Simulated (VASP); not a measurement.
# SrHfO3: Raman and infrared lines, part 2 of 5

Aim: the Raman spectrum of SrHfO3 from finite differences. The cell has space group Pm-3m. The start is a cell from a database of measured crystal structures.

VASP 6.6.1, plane waves and PAW; the level of theory is named at each step.

Still holding for the runs below: With imaginary modes the cell is no minimum, so the ionic parts of its dielectric, piezoelectric and elastic tensors have no meaning.

So far. Step 3 (Relaxation): The forces stay under 1e-4 eV/Å, and the volume now lies -2.7 % from that of the session's start. The relaxed cell has a = 4.077 Å (conventional setting).

## Step 4: Modes at the zone centre

Level of this step: LDA; plane waves and PAW (Hf_sv_GW, Sr_sv, O) (VASP).

IBRION = 8 with LEPSILON gives the zone-centre modes, the Born charges and the dielectric tensor by perturbation theory.

INCAR reads:

```
SYSTEM = SrHfO3
PREC = Accurate
ENCUT = 520
EDIFF = 1E-08
NELM = 100
ISMEAR = 0
SIGMA = 0.01
LREAL = .FALSE.
ALGO = Normal
GGA = CA
NBANDS = 26
LASPH = .TRUE.
LWAVE = .FALSE.
LCHARG = .FALSE.
KPAR = 2
LEPSILON = .TRUE.
IBRION = 8
NSW = 1
```

POSCAR reads:

```
SrHfO3
1.0
    4.0770634750      0.0000000000      0.0000000000
    0.0000000000      4.0770634750      0.0000000000
    0.0000000000      0.0000000000      4.0770634750
Hf Sr O
1 1 3
Direct
    0.0000000000      0.0000000000      0.0000000000
    0.5000000000      0.5000000000      0.5000000000
    0.5000000000      0.0000000000      0.0000000000
    0.0000000000      0.5000000000      0.0000000000
    0.0000000000      0.0000000000      0.5000000000
```

KPOINTS reads:

```
Automatic mesh
0
Gamma
6 6 6
0 0 0
```

The projector-augmented-wave data sets are Hf_sv_GW, Sr_sv and O (PBE family, release 64).

Started as:

```
$ mpirun -np 2 vasp_std
```

What it wrote:

```text
[... set-up lines as in an earlier step ...]
 entering main loop
       N       E                     dE             d eps       ncg     rms          rms(c)
DAV:   1     0.280009450732E+03    0.28001E+03   -0.22836E+04  1040   0.151E+03
DAV:   2    -0.402348146199E+02   -0.32024E+03   -0.31249E+03  1414   0.345E+02
DAV:   3    -0.568690434789E+02   -0.16634E+02   -0.16581E+02  1286   0.855E+01
DAV:   4    -0.575119473595E+02   -0.64290E+00   -0.64223E+00  1722   0.101E+01
DAV:   5    -0.575168400593E+02   -0.48927E-02   -0.48924E-02  1312   0.907E-01    0.935E+01
DAV:   6    -0.503356380691E+02    0.71812E+01   -0.37449E+01  1200   0.330E+01    0.778E+01
DAV:   7    -0.500379532348E+02    0.29768E+00   -0.27759E+00  1364   0.106E+01    0.539E+01
DAV:   8    -0.501674227528E+02   -0.12947E+00   -0.69611E-01  1370   0.628E+00    0.438E+01
DAV:   9    -0.499793089789E+02    0.18811E+00   -0.49835E-01  1208   0.514E+00    0.180E+01
DAV:  10    -0.499794558832E+02   -0.14690E-03   -0.16629E-02  1582   0.734E-01    0.856E+00
DAV:  11    -0.499791896393E+02    0.26624E-03   -0.77200E-04  1316   0.176E-01    0.495E+00
DAV:  12    -0.499790848061E+02    0.10483E-03   -0.25805E-04  1542   0.100E-01    0.191E+00
DAV:  13    -0.499790661772E+02    0.18629E-04   -0.11276E-04  1574   0.564E-02    0.732E-01
DAV:  14    -0.499790664664E+02   -0.28922E-06   -0.64985E-06  1434   0.134E-02    0.302E-01
DAV:  15    -0.499790659577E+02    0.50873E-06   -0.29948E-06  1452   0.978E-03    0.275E-02
DAV:  16    -0.499790659477E+02    0.10026E-07   -0.21676E-07  1406   0.302E-03    0.113E-02
DAV:  17    -0.499790659487E+02   -0.98044E-09   -0.10455E-08   954   0.700E-04
   1 F= -.49979066E+02 E0= -.49979066E+02  d E =-.166640-160
 Linear response reoptimize wavefunctions to high precision
DAV:   1    -0.499790659491E+02   -0.38835E-09   -0.34706E-09  1334   0.332E-04
DAV:   2    -0.499790659490E+02    0.51841E-10   -0.19241E-10   696   0.689E-05
 Linear response G [H, r] |phi>, progress :
  Direction:   1
       N       E                     dE             d eps       ncg     rms
RMM:   1    -0.142121526822E+03   -0.14212E+03    0.85494E+02  2046   0.127E+02
RMM:   2    -0.138966564377E+03    0.31550E+01   -0.28284E+01  1807   0.246E+01
RMM:   3    -0.139411345119E+03   -0.44478E+00   -0.36835E+00  2029   0.598E+00
RMM:   4    -0.139513197857E+03   -0.10185E+00   -0.53279E-01  2168   0.190E+00
RMM:   5    -0.139532842034E+03   -0.19644E-01   -0.10782E-01  2199   0.678E-01
RMM:   6    -0.139535812763E+03   -0.29707E-02   -0.20856E-02  2261   0.291E-01
RMM:   7    -0.139536536663E+03   -0.72390E-03   -0.38967E-02  2318   0.136E-01
RMM:   8    -0.139536663878E+03   -0.12722E-03   -0.15941E-02  2278   0.669E-02
RMM:   9    -0.139536685570E+03   -0.21692E-04   -0.12316E-03  2300   0.368E-02
RMM:  10    -0.139536708518E+03   -0.22948E-04   -0.13441E-03  2274   0.230E-02
RMM:  11    -0.139536706285E+03    0.22334E-05   -0.12772E-03  2226   0.170E-02
RMM:  12    -0.139536709901E+03   -0.36168E-05   -0.22620E-03  2189   0.141E-02
RMM:  13    -0.139536709993E+03   -0.91707E-07    0.62240E-04  2180   0.127E-02
RMM:  14    -0.139536719042E+03   -0.90489E-05   -0.19921E-04  2155   0.120E-02
RMM:  15    -0.139536711780E+03    0.72620E-05    0.61800E-04  2151   0.116E-02
RMM:  16    -0.139536717169E+03   -0.53888E-05    0.51313E-04  2096   0.114E-02
RMM:  17    -0.139536711906E+03    0.52631E-05    0.88812E-04  2037   0.113E-02
 Linear response G [H, r] |phi>, progress :
  Direction:   2
       N       E                     dE             d eps       ncg     rms
RMM:   1    -0.159858595910E+03   -0.15986E+03    0.71658E+02  2137   0.128E+02
RMM:   2    -0.158063165830E+03    0.17954E+01   -0.32883E+01  1775   0.261E+01
RMM:   3    -0.158595924523E+03   -0.53276E+00   -0.51436E+00  2074   0.686E+00
RMM:   4    -0.158709459143E+03   -0.11353E+00   -0.75042E-01  2180   0.223E+00
RMM:   5    -0.158731693675E+03   -0.22235E-01   -0.15689E-01  2228   0.810E-01
RMM:   6    -0.158735713059E+03   -0.40194E-02   -0.37762E-02  2310   0.353E-01
RMM:   7    -0.158736712982E+03   -0.99992E-03   -0.31096E-02  2361   0.168E-01
RMM:   8    -0.158736836865E+03   -0.12388E-03   -0.20655E-02  2341   0.859E-02
RMM:   9    -0.158736885873E+03   -0.49009E-04    0.24203E-03  2361   0.485E-02
RMM:  10    -0.158736901097E+03   -0.15224E-04   -0.12690E-03  2328   0.307E-02
RMM:  11    -0.158736901178E+03   -0.81268E-07    0.12709E-03  2285   0.217E-02
RMM:  12    -0.158736904476E+03   -0.32977E-05    0.62810E-04  2266   0.173E-02
RMM:  13    -0.158736902494E+03    0.19822E-05    0.42888E-04  2271   0.153E-02
RMM:  14    -0.158736903470E+03   -0.97638E-06    0.92174E-04  2268   0.141E-02
RMM:  15    -0.158736904286E+03   -0.81586E-06    0.82112E-04  2268   0.135E-02
RMM:  16    -0.158736905208E+03   -0.92192E-06    0.45588E-04  2240   0.132E-02
RMM:  17    -0.158736905080E+03    0.12798E-06    0.90796E-04  2227   0.130E-02
 Linear response G [H, r] |phi>, progress :
  Direction:   3
       N       E                     dE             d eps       ncg     rms
RMM:   1    -0.177399780572E+03   -0.17740E+03    0.60081E+02  2106   0.124E+02
RMM:   2    -0.172719439165E+03    0.46803E+01   -0.29543E+01  1726   0.238E+01
RMM:   3    -0.173135065582E+03   -0.41563E+00   -0.35734E+00  2000   0.566E+00
RMM:   4    -0.173215106531E+03   -0.80041E-01   -0.57861E-01  2081   0.182E+00
RMM:   5    -0.173232991206E+03   -0.17885E-01   -0.15159E-01  2142   0.714E-01
RMM:   6    -0.173236504132E+03   -0.35129E-02   -0.44318E-02  2190   0.316E-01
RMM:   7    -0.173237286053E+03   -0.78192E-03   -0.53488E-02  2253   0.163E-01
RMM:   8    -0.173237548814E+03   -0.26276E-03   -0.83293E-03  2257   0.911E-02
RMM:   9    -0.173237611680E+03   -0.62867E-04    0.18984E-04  2268   0.557E-02
RMM:  10    -0.173237638872E+03   -0.27192E-04   -0.29341E-03  2224   0.370E-02
RMM:  11    -0.173237653132E+03   -0.14260E-04   -0.26544E-04  2172   0.267E-02
RMM:  12    -0.173237655967E+03   -0.28348E-05    0.66289E-05  2185   0.210E-02
RMM:  13    -0.173237659361E+03   -0.33933E-05    0.13814E-04  2164   0.176E-02
RMM:  14    -0.173237659165E+03    0.19525E-06    0.99453E-05  2181   0.155E-02
RMM:  15    -0.173237659960E+03   -0.79459E-06    0.23272E-04  2184   0.143E-02
RMM:  16    -0.173237659521E+03    0.43852E-06    0.10031E-04  2170   0.135E-02
RMM:  17    -0.173237660340E+03   -0.81838E-06    0.42881E-04  2140   0.131E-02
RMM:  18    -0.173237660088E+03    0.25214E-06    0.37552E-05  2115   0.128E-02
RMM:  19    -0.173237660476E+03   -0.38848E-06    0.40904E-04  2096   0.126E-02
 Linear response to external field (no local field effect), progress :
  Direction:   1
[...]
RMM:   7    -0.681188569672E+00   -0.68857E-03   -0.31369E-05  4154   0.310E-02    0.134E-02
RMM:   8    -0.680982478553E+00    0.20609E-03    0.18699E-05  4244   0.150E-02    0.445E-03
RMM:   9    -0.681002566687E+00   -0.20088E-04    0.78335E-06  4455   0.575E-03    0.221E-03
RMM:  10    -0.681035421028E+00   -0.32854E-04    0.53853E-06  4508   0.291E-03    0.391E-04
RMM:  11    -0.681034168474E+00    0.12526E-05    0.21241E-06  4464   0.158E-03    0.377E-04
RMM:  12    -0.681035019520E+00   -0.85105E-06    0.97255E-07  4249   0.106E-03    0.239E-04
RMM:  13    -0.681036115918E+00   -0.10964E-05    0.87998E-07  4088   0.820E-04    0.110E-04
RMM:  14    -0.681036547426E+00   -0.43151E-06    0.19084E-07  3745   0.704E-04    0.649E-05
RMM:  15    -0.681036616050E+00   -0.68624E-07    0.12123E-07  3618   0.652E-04    0.521E-05
RMM:  16    -0.681036977191E+00   -0.36114E-06   -0.11169E-08  3582   0.631E-04    0.277E-05
RMM:  17    -0.681036846329E+00    0.13086E-06   -0.11663E-08  3162   0.610E-04    0.174E-05
RMM:  18    -0.681036867546E+00   -0.21216E-07   -0.26194E-07  3056   0.604E-04    0.187E-05
RMM:  19    -0.681036909577E+00   -0.42031E-07    0.53426E-08  3001   0.601E-04    0.517E-06
 change of polarisation eV/A/(eV/A) component  3 :    -0.118    -0.199     1.296
 dielectric tensor                  component  3 :    -0.315    -0.531     4.459
 Linear response DOF=           4
 Linear response progress:
  Degree of freedom:   1/  4
       N       E                     dE             d eps       ncg     rms          rms(c)
RMM:   1    -0.968793643508E+00   -0.96879E+00    0.16599E+00  3761   0.545E+00
RMM:   2    -0.975402323860E+00   -0.66087E-02   -0.29141E-02  3331   0.859E-01    0.236E-01
RMM:   3    -0.974016249433E+00    0.13861E-02   -0.14752E-03  3947   0.162E-01    0.126E-01
RMM:   4    -0.972591520840E+00    0.14247E-02   -0.29223E-04  3867   0.941E-02    0.219E-02
RMM:   5    -0.972401500989E+00    0.19002E-03   -0.34906E-05  4256   0.227E-02    0.128E-02
RMM:   6    -0.972331006934E+00    0.70494E-04   -0.60718E-06  4159   0.811E-03    0.102E-03
RMM:   7    -0.972322886569E+00    0.81204E-05   -0.32345E-06  4306   0.320E-03    0.902E-04
RMM:   8    -0.972319996599E+00    0.28900E-05   -0.28372E-06  4413   0.140E-03    0.410E-04
RMM:   9    -0.972318843601E+00    0.11530E-05   -0.70432E-07  4601   0.787E-04    0.152E-04
RMM:  10    -0.972318939488E+00   -0.95887E-07   -0.45409E-07  4579   0.514E-04    0.372E-05
RMM:  11    -0.972319110691E+00   -0.17120E-06   -0.28850E-07  4693   0.396E-04    0.318E-05
RMM:  12    -0.972319166365E+00   -0.55674E-07   -0.43516E-08  4791   0.337E-04    0.172E-05
RMM:  13    -0.972319151393E+00    0.14972E-07   -0.43527E-08  4703   0.313E-04    0.498E-06
RMM:  14    -0.972319159872E+00   -0.84793E-08    0.15413E-07  4763   0.299E-04    0.310E-06
RMM:  15    -0.972319180152E+00   -0.20280E-07    0.13346E-07  4650   0.293E-04    0.513E-06
RMM:  16    -0.972319179773E+00    0.37961E-09    0.17390E-07  4353   0.289E-04    0.768E-07
RMM:  17    -0.972319169811E+00    0.99614E-08   -0.54827E-08  4252   0.287E-04    0.335E-06
 first order change of Fermi-energy   0.12777E-02
 force on displaced ion       1 direction 1 : -14.267  -0.000  -0.000
 Born effective charge ion    1 direction 1 :   5.817   0.000   0.000
 Linear response progress:
  Degree of freedom:   2/  4
       N       E                     dE             d eps       ncg     rms          rms(c)
RMM:   1    -0.292314079506E+00   -0.29231E+00    0.34304E-01  3580   0.240E+00
RMM:   2    -0.295300596388E+00   -0.29865E-02   -0.32423E-02  3407   0.557E-01    0.262E-01
RMM:   3    -0.295970428172E+00   -0.66983E-03   -0.33598E-03  3825   0.211E-01    0.185E-01
RMM:   4    -0.295826512914E+00    0.14392E-03   -0.58840E-04  3828   0.107E-01    0.562E-02
RMM:   5    -0.296011928050E+00   -0.18542E-03   -0.71329E-05  4169   0.301E-02    0.181E-02
RMM:   6    -0.296067954368E+00   -0.56026E-04   -0.10022E-05  4279   0.109E-02    0.479E-03
RMM:   7    -0.296048527552E+00    0.19427E-04   -0.40614E-06  4292   0.453E-03    0.957E-04
RMM:   8    -0.296039194109E+00    0.93334E-05   -0.59231E-06  4444   0.213E-03    0.490E-04
RMM:   9    -0.296035879518E+00    0.33146E-05   -0.26503E-06  4658   0.108E-03    0.310E-04
RMM:  10    -0.296034314030E+00    0.15655E-05   -0.17285E-06  4607   0.699E-04    0.113E-04
RMM:  11    -0.296034137094E+00    0.17694E-06   -0.48786E-07  4809   0.466E-04    0.552E-05
RMM:  12    -0.296033545085E+00    0.59201E-06    0.79550E-08  4854   0.365E-04    0.842E-06
RMM:  13    -0.296033466922E+00    0.78162E-07    0.84422E-08  4926   0.307E-04    0.811E-06
RMM:  14    -0.296033476988E+00   -0.10066E-07    0.10798E-07  4747   0.279E-04    0.660E-06
RMM:  15    -0.296033466902E+00    0.10086E-07    0.24860E-07  4443   0.263E-04    0.728E-06
 first order change of Fermi-energy  -0.49997E-03
 force on displaced ion       2 direction 1 :  -1.572  -0.000  -0.000
 Born effective charge ion    2 direction 1 :   2.577   0.000   0.000
 Linear response progress:
  Degree of freedom:   3/  4
       N       E                     dE             d eps       ncg     rms          rms(c)
RMM:   1    -0.388294428944E+00   -0.38829E+00    0.19948E-01  3830   0.268E+00
RMM:   2    -0.373940802805E+00    0.14354E-01   -0.35701E-02  3480   0.591E-01    0.181E-01
RMM:   3    -0.375056548771E+00   -0.11157E-02   -0.25391E-03  3424   0.206E-01    0.111E-01
RMM:   4    -0.376653816091E+00   -0.15973E-02   -0.84665E-04  3416   0.126E-01    0.432E-02
RMM:   5    -0.376936254209E+00   -0.28244E-03   -0.91976E-05  3793   0.364E-02    0.103E-02
RMM:   6    -0.376927393654E+00    0.88606E-05   -0.99750E-06  3961   0.891E-03    0.243E-03
RMM:   7    -0.376911700202E+00    0.15693E-04   -0.26187E-06  4136   0.392E-03    0.624E-04
RMM:   8    -0.376912068473E+00   -0.36827E-06    0.15509E-06  4412   0.118E-03    0.269E-04
RMM:   9    -0.376913053563E+00   -0.98509E-06    0.12953E-06  4384   0.585E-04    0.612E-05
RMM:  10    -0.376912743811E+00    0.30975E-06    0.75079E-07  4536   0.366E-04    0.337E-05
RMM:  11    -0.376912699752E+00    0.44058E-07    0.22993E-07  4703   0.272E-04    0.186E-05
RMM:  12    -0.376912636846E+00    0.62906E-07    0.44872E-08  4591   0.242E-04    0.551E-06
RMM:  13    -0.376912630786E+00    0.60606E-08   -0.83943E-09  4589   0.229E-04    0.111E-05
 first order change of Fermi-energy  -0.56477E-03
 force on displaced ion       3 direction 1 : -20.810  -0.000   0.000
 Born effective charge ion    3 direction 1 :  -4.642   0.000   0.000
 Linear response progress:
  Degree of freedom:   4/  4
       N       E                     dE             d eps       ncg     rms          rms(c)
RMM:   1    -0.374640514282E+00   -0.37464E+00    0.19299E-01  6029   0.258E+00
RMM:   2    -0.365658457015E+00    0.89821E-02   -0.15228E-02  5395   0.418E-01    0.147E-01
RMM:   3    -0.366773530434E+00   -0.11151E-02   -0.18827E-03  5584   0.143E-01    0.836E-02
RMM:   4    -0.368165241910E+00   -0.13917E-02   -0.69016E-04  5531   0.109E-01    0.170E-02
RMM:   5    -0.368142666930E+00    0.22575E-04   -0.10233E-04  6463   0.299E-02    0.710E-03
RMM:   6    -0.368139150635E+00    0.35163E-05   -0.11035E-05  6559   0.100E-02    0.183E-03
RMM:   7    -0.368149700064E+00   -0.10549E-04   -0.14753E-06  6666   0.403E-03    0.928E-04
RMM:   8    -0.368140719021E+00    0.89810E-05    0.15661E-06  6804   0.163E-03    0.361E-04
RMM:   9    -0.368141436178E+00   -0.71716E-06   -0.83303E-07  7125   0.731E-04    0.770E-05
RMM:  10    -0.368141247507E+00    0.18867E-06   -0.51664E-08  7356   0.406E-04    0.556E-05
RMM:  11    -0.368141202840E+00    0.44667E-07   -0.30400E-07  7603   0.267E-04    0.420E-05
RMM:  12    -0.368141211288E+00   -0.84477E-08   -0.46158E-07  7427   0.226E-04    0.114E-05
RMM:  13    -0.368141209532E+00    0.17560E-08   -0.88902E-08  7555   0.204E-04    0.780E-06
 first order change of Fermi-energy  -0.20718E-03
 force on displaced ion       3 direction 2 :   0.000  -1.426   0.000
 Born effective charge ion    3 direction 2 :   0.000  -1.881   0.000
 Born effective charges drift removed
 Linear response finished
```

The job ended after 4.6 min (2 MPI ranks of AMD EPYC 9R45, shared host; peak memory 0.95 GiB).

[end of part 2 of 5]

[Lines on the potential files, build, host, timing and source positions are cut from VASP's logs without a mark.]

[Logs are printed without paths, hosts, clocks, repeated set-up lines and the standing remarks that a program may print on its own settings, such as how far it seeks lower states.]

[Hosts, paths, dates, database ids (printed as entryN), source tags and the programs' standing remarks are cut or masked in the printed files.]
